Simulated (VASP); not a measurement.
Write the native input for VASP 6.6.1 that does the following.

| Quantity | Value |
| --- | --- |
| Task | electric field gradients |
| Functional | PBEsol |
| Potentials or basis | VASP PAW PBE potentials, release 64 (Ti_sv, Au) |
| Cutoff | 520 eV |
| k mesh | 10 × 10 × 10 |
| Occupations | fermi-dirac, width 0.08 eV |
| Spin | no spin polarisation |
| Dipole correction | no |
| Further INCAR settings | ALGO = Normal; EDIFF = 1e-08; NBANDS = 18 |

The structure of TiAu lies in POSCAR:

```
TiAu
1.0
    3.2431169756      0.0000000000      0.0000000000
    0.0000000000      3.2431169756      0.0000000000
    0.0000000000      0.0000000000      3.2431169756
Ti Au
1 1
Direct
    0.5000000000      0.5000000000      0.5000000000
    0.0000000000      0.0000000000      0.0000000000
```

These files were run (other wordings do the same):

INCAR

```
SYSTEM = TiAu
PREC     = Accurate       ! precision mode
ENCUT    = 520            ! plane-wave cutoff, eV
EDIFF    = 1E-8           ! SCF threshold, eV
ISMEAR   = -1             ! smearing method
SIGMA    = 0.08           ! smearing width, eV
LREAL    = .False.        ! projectors in reciprocal space
LASPH    = .True.         ! aspherical terms in the spheres
NELM     = 100            ! most SCF steps
ALGO     = Normal         ! electronic algorithm
ISIF     = 2              ! what is computed and relaxed
LWAVE    = .False.        ! write WAVECAR
LCHARG   = .False.        ! write CHGCAR
GGA      = PS             ! functional
LEFG     = .True.       
NBANDS   = 18             ! bands
```

KPOINTS

```
Automatic mesh
0
Gamma
  10 10 10
  0 0 0
```

Potentials or basis: VASP PAW PBE potentials, release 64 (Ti_sv, Au).

Command:

```bash
$ cat potpaw_PBE.64/Ti_sv/POTCAR potpaw_PBE.64/Au/POTCAR > POTCAR
$ mpirun -np 1 vasp_std > vasp.out
```

It gave:

```
Pressure                                : -3.5 GPa
Band gap on the k mesh                  : zero (an odd number of electrons rules out a gap without spin polarisation)
Largest electric field gradient by atom : zero within the noise of the run
```

Caveat: the pressure is far from zero, so the cell isn’t at rest at this level; the potentials were made for another functional, which shifts forces and pressure; spin-orbit coupling is left out, which moves the levels of the heavy elements.

It took 39 s on 1 thread of Intel(R) Xeon(R) Platinum 8259CL CPU @ 2.50GHz (Skylake/Cascade Lake) (shared host), peak memory 0.16 GiB.
